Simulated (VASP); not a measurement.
# CaAu5 (F-43m) in VASP: relaxation of the atoms with PBEsol

Aim: the relaxation of the atoms of CaAu5 with PBEsol.

All numbers are computed with VASP 6.6.1; they aren't measurements. Logs are shortened: lines on timing, memory, paths and dates and some standing lists are left out, and cuts for length are marked.

## Step 1: The cell of the first run

The structure is cubic, space group F-43m (No. 216). Conventional cell: a = 7.563 Å, b = 7.563 Å, c = 7.563 Å, α = 90.00°, β = 90.00°, γ = 90.00°. Within 4.1 Å of Ca (site symmetry -43m) lie 16 Au at 3.14 to 3.27 Å. Within 4.1 Å of Au (site symmetry -43m) lie 12 Au at 3.13 Å and 4 Ca at 3.27 Å. Au (site symmetry 3m) has 9 Au at 2.67 to 3.13 Å and 3 Ca at 3.14 Å within 3.5 Å.

## Step 2: Relaxation of the atoms, PBEsol (18.02 Å³/atom)

File INCAR:

```
PREC     = Accurate       # precision mode
ENCUT    = 520            # plane-wave cutoff, eV
EDIFF    = 1E-7           # SCF threshold, eV
ISMEAR   = 0              # smearing method
SIGMA    = 0.1            # smearing width, eV
LREAL    = False          # projectors in reciprocal space
LASPH    = True           # aspherical terms in the spheres
NELM     = 60             # most SCF steps
ALGO     = Fast           # electronic algorithm
ISIF     = 2              # what is computed and relaxed
LWAVE    = False          # write WAVECAR
LCHARG   = False          # write CHGCAR
GGA      = PS             # functional
IBRION   = 2              # ionic algorithm
NSW      = 50             # ionic steps
EDIFFG   = -0.01          # ionic threshold
```

File KPOINTS:

```
Automatic mesh
0
Gamma
  8 8 8
```

File POSCAR:

```
CaAu5
1.0
    0.0000000000      3.7812664682      3.7812664682
    3.7812664682      0.0000000000      3.7812664682
    3.7812664682      3.7812664682      0.0000000000
Ca Au
1 5
Direct
    0.0000000000      0.0000000000      0.0000000000
    0.7500000000      0.7500000000      0.7500000000
    0.3753009017      0.8740972949      0.3753009017
    0.3753009017      0.3753009017      0.8740972949
    0.3753009017      0.3753009017      0.3753009017
    0.8740972949      0.3753009017      0.3753009017
```

Potentials or basis: VASP PAW PBE potentials, release 64 (Ca_sv, Au).

On the command line:

```bash
$ cat potpaw_PBE.64/Ca_sv/POTCAR potpaw_PBE.64/Au/POTCAR > POTCAR
$ mpirun -np 1 vasp_std > vasp.out
```

OUTCAR:

```text
PREC = Accurate
   ENCUT = 520
   EDIFF = 1E-7
   ISMEAR = 0
   LREAL = False
   LASPH = True
   NELM = 60
   ISIF = 2
   GGA = PS
   IBRION = 2
   NSW = 50
   EDIFFG = -0.01

 ion  position               nearest neighbor table
   1  0.000  0.000  0.000-   4 3.14   3 3.14   6 3.14   5 3.14   5 3.14   5 3.14   4 3.14   3 3.14
                             6 3.14   3 3.14   4 3.14   6 3.14   2 3.27   2 3.27   2 3.27   2 3.27
   2  0.750  0.750  0.750-   3 3.13   4 3.13   4 3.13   6 3.13   3 3.13   5 3.13   6 3.13   5 3.13
                             5 3.13   3 3.13   4 3.13   6 3.13   1 3.27   1 3.27   1 3.27   1 3.27
   3  0.375  0.874  0.375-   4 2.67   5 2.67   6 2.67   4 2.68   5 2.68   6 2.68   2 3.13   2 3.13
                             2 3.13   1 3.14   1 3.14   1 3.14
   4  0.375  0.375  0.874-   3 2.67   5 2.67   6 2.67   5 2.68   3 2.68   6 2.68   2 3.13   2 3.13
                             2 3.13   1 3.14   1 3.14   1 3.14
   5  0.375  0.375  0.375-   3 2.67   4 2.67   6 2.67   4 2.68   3 2.68   6 2.68   2 3.13   2 3.13
                             2 3.13   1 3.14   1 3.14   1 3.14
   6  0.874  0.375  0.375-   3 2.67   4 2.67   5 2.67   5 2.68   4 2.68   3 2.68   2 3.13   2 3.13
                             2 3.13   1 3.14   1 3.14   1 3.14

  LATTYP: Found a face centered cubic cell.
 ALAT       =     7.5625329364

  Lattice vectors:

 A1 = (   0.0000000000,   3.7812664682,   3.7812664682)
 A2 = (   3.7812664682,   0.0000000000,   3.7812664682)
 A3 = (   3.7812664682,   3.7812664682,   0.0000000000)

Analysis of symmetry for initial positions (statically):
=====================================================================
 Subroutine PRICEL returns:
 Original cell was already a primitive cell.

 Routine SETGRP: Setting up the symmetry group for a
 face centered cubic supercell.

 Subroutine GETGRP returns: Found 24 space group operations
 (whereof 24 operations were pure point group operations)
 out of a pool of 48 trial point group operations.

The static configuration has the point symmetry T_d .

Analysis of symmetry for dynamics (positions and initial velocities):
=====================================================================
 Subroutine PRICEL returns:
 Original cell was already a primitive cell.

 Routine SETGRP: Setting up the symmetry group for a
 face centered cubic supercell.

 Subroutine GETGRP returns: Found 24 space group operations
 (whereof 24 operations were pure point group operations)
 out of a pool of 48 trial point group operations.

The dynamic configuration has the point symmetry T_d .

 Subroutine INISYM returns: Found 24 space group operations
 (whereof 24 operations are pure point group operations),
[... 111 lines left out ...]
   ISYM   =      2    0-nonsym 1-usesym 2-fastsym
   POTIM  = 0.5000    time-step for ionic-motion
   TEBEG  =    0.0;   TEEND  =   0.0 temperature during run
   PSTRESS=    0.0 pullay stress
   NELECT =      65.0000    total number of electrons
   NUPDOWN=      -1.0000    fix difference up-down
   EMIN   =  10.00;   EMAX   =-10.00  energy-range for DOS
   EFERMI =   0.00;   METHOD = LEGACY
   ISMEAR =     0;   SIGMA  =   0.10  broadening in eV -4-tet -1-fermi 0-gaus
   EFERMI_NEDOS =   21; number of points for ismear=-14 and -15
   IALGO  =     68    algorithm
   IMIX   =      4    mixing-type and parameters
     AMIX     =   0.40;   BMIX     =  1.00
     AMIX_MAG =   1.60;   BMIX_MAG =  1.00
  volume/ion in A,a.u.               =      18.02       121.61
  Fermi-wavevector in a.u.,A,eV,Ry     =   1.381652  2.610944 25.973008  1.908962
  Thomas-Fermi vector in A             =   2.506416
   LORBIT       =      0    0 simple, 1 ext, 2 COOP (PROOUT), +10 PAW based schemes
   GGA     = PS    functional components
   LHFCALC =     F    Hartree Fock is set to
   AEXX    =    0.0000 exact exchange contribution
   IVDW    =     0    specifies the selected vdW correction
   LEPSILON=     F    determine dielectric tensor
   LRPA    =     F    only Hartree local field effects (RPA)
 conjugate gradient relaxation of ions
 non-spin polarized calculation
 RMM-DIIS sequential band-by-band and
 Gauss-broadening in eV      SIGMA  =   0.10
  energy-cutoff  :      520.00
  volume of cell :      108.13
 maximum number of plane-waves:      2936
   NGX = 19   NGY = 19   NGZ = 19

--------------------------------------- Ionic step        1  -------------------------------------------

 number of electron      65.0000012 magnetization

 Free energy of the ion-electron system (eV)
  ---------------------------------------------------
  ext. energy  EPLUGINS =         0.00000000
  ---------------------------------------------------
  free energy    TOTEN  =       -23.99663036 eV

  energy without entropy =      -23.98730119  energy(sigma->0) =      -23.99196577

------------------------ aborting loop because EDIFF is reached ----------------------------------------

  FORCE on cell =-STRESS in cart. coord.  units (eV):
  Direction    XX          YY          ZZ          XY          YZ          ZX
  --------------------------------------------------------------------------------------
  -------------------------------------------------------------------------------------
  Total        5.9431924      5.9431924      5.9431924     -0.0000000      0.0000000     -0.0000000
  in kB       88.0619960     88.0619960     88.0619960     -0.0000000      0.0000000     -0.0000000
  external PRESSURE =      88.0619960 kB  Pullay stress =       0.0000000 kB
[... 67 lines left out ...]
--------------------------------------- Ionic step        3  -------------------------------------------

 number of electron      65.0000012 magnetization

 Free energy of the ion-electron system (eV)
  ---------------------------------------------------
  ext. energy  EPLUGINS =         0.00000000
  ---------------------------------------------------
  free energy    TOTEN  =       -23.99664603 eV

  energy without entropy =      -23.98731127  energy(sigma->0) =      -23.99197865

 E-fermi :   8.6756     XC(G=0): -12.2349

 val. band max:        8.6512265441   @ k =   0.5000   0.2500   0.0000
 cond. band min:       8.7476437188   @ k =   0.1250   0.1250   0.0000
 fundamental gap:      0.0964171747
 Fermi energy:         8.6755736699

 k-point     1 :       0.0000    0.0000    0.0000
  band No.  band energies     occupation
      1     -32.0386      2.00000
      2     -13.1873      2.00000
      3     -13.1873      2.00000
      4     -13.1873      2.00000
      5      -1.6395      2.00000
      6       0.6424      2.00000
[... 997 lines left out ...]
     38      12.1588      0.00000
     39      12.3007      0.00000

 [... further k-points ...]
[... 5 lines left out ...]
  --------------------------------------------------------------------------------------
  -------------------------------------------------------------------------------------
  Total        5.9417465      5.9417465      5.9417465     -0.0000000     -0.0000000      0.0000000
  in kB       88.0405718     88.0405718     88.0405718     -0.0000000     -0.0000000      0.0000000
  external PRESSURE =      88.0405718 kB  Pullay stress =       0.0000000 kB
[... 21 lines left out ...]
  FREE ENERGIE OF THE ION-ELECTRON SYSTEM (eV)
  ---------------------------------------------------
  free  energy   TOTEN  =       -23.9966460291 eV

  energy  without entropy=      -23.9873112706  energy(sigma->0) =      -23.99197865

 reached required accuracy - stopping structural energy minimisation
```

OSZICAR:

```text
N       E                     dE             d eps       ncg     rms          rms(c)
DAV:   1     0.485715296062E+03    0.48572E+03   -0.33214E+04  2262   0.163E+03
DAV:   2    -0.709572661434E+01   -0.49281E+03   -0.47039E+03  2437   0.386E+02
DAV:   3    -0.266098253724E+02   -0.19514E+02   -0.18917E+02  2900   0.704E+01
[... 52 lines left out ...]
   2 F= -.23996640E+02 E0= -.23991971E+02  d E =-.938066E-05
       N       E                     dE             d eps       ncg     rms          rms(c)
DAV:   1    -0.239966455914E+02   -0.58119E-05   -0.51675E-04  2416   0.919E-02    0.227E-03
RMM:   2    -0.239966459838E+02   -0.39233E-06   -0.40905E-06  2048   0.120E-02    0.112E-03
RMM:   3    -0.239966460291E+02   -0.45380E-07   -0.59761E-07  1838   0.435E-03
   3 F= -.23996646E+02 E0= -.23991979E+02  d E =-.156729E-04
```

Run time: 16 min. Hardware: 1 thread of Intel Xeon 8259CL, shared host; peak memory 0.32 GiB.

What came out:

* Free energy: -23.9966 eV
* Energy gained by relaxing: 0.0 meV/atom
* Ionic steps: 3
* Pressure after relaxing: 8.8 GPa
* Largest force after relaxing: 0.006 eV/Å
* Band gap on the k mesh: zero (an odd number of electrons rules out a gap without spin polarisation)

Forces on the atoms (eV/Å):
```
Ca   0.000  0.000  0.000
Au   0.000  0.000  0.000
Au  -0.004  0.004 -0.004
Au  -0.004 -0.004  0.004
Au   0.004  0.004  0.004
Au   0.004 -0.004 -0.004
```

Final structure:
```
Ca Au
1.0
     0.00000    3.78127    3.78127
     3.78127    0.00000    3.78127
     3.78127    3.78127    0.00000
Ca Au
1 5
Direct
  0.00000 0.00000 0.00000
  0.75000 0.75000 0.75000
  0.37527 0.87418 0.37527
  0.37527 0.37527 0.87418
  0.37527 0.37527 0.37527
  0.87418 0.37527 0.37527
```

Levels at points of the mesh, in eV from the Fermi level:
```csv
k point,band 28,band 29,band 30,band 31,band 32,band 33,band 34,band 35,band 36,band 37
"(0.00, 0.00, 0.00)",-1.59,-1.59,-1.59,-0.75,-0.04,-0.04,-0.04,1.83,2.07,2.07
"(0.50, 0.00, 0.00)",-3.30,-3.00,-3.00,-1.59,-0.59,0.62,0.62,2.39,2.39,2.43
"(0.50, 0.50, 0.00)",-3.13,-3.13,-2.85,-2.83,-1.66,0.31,0.31,1.23,3.31,3.72
```

Caveat: the PAW data sets were made with another functional, which shifts forces and pressure a little; spin-orbit coupling is left out, which moves the levels of the heavy elements.

The gap in the log of VASP goes by the Fermi energy; the results here count the filled bands.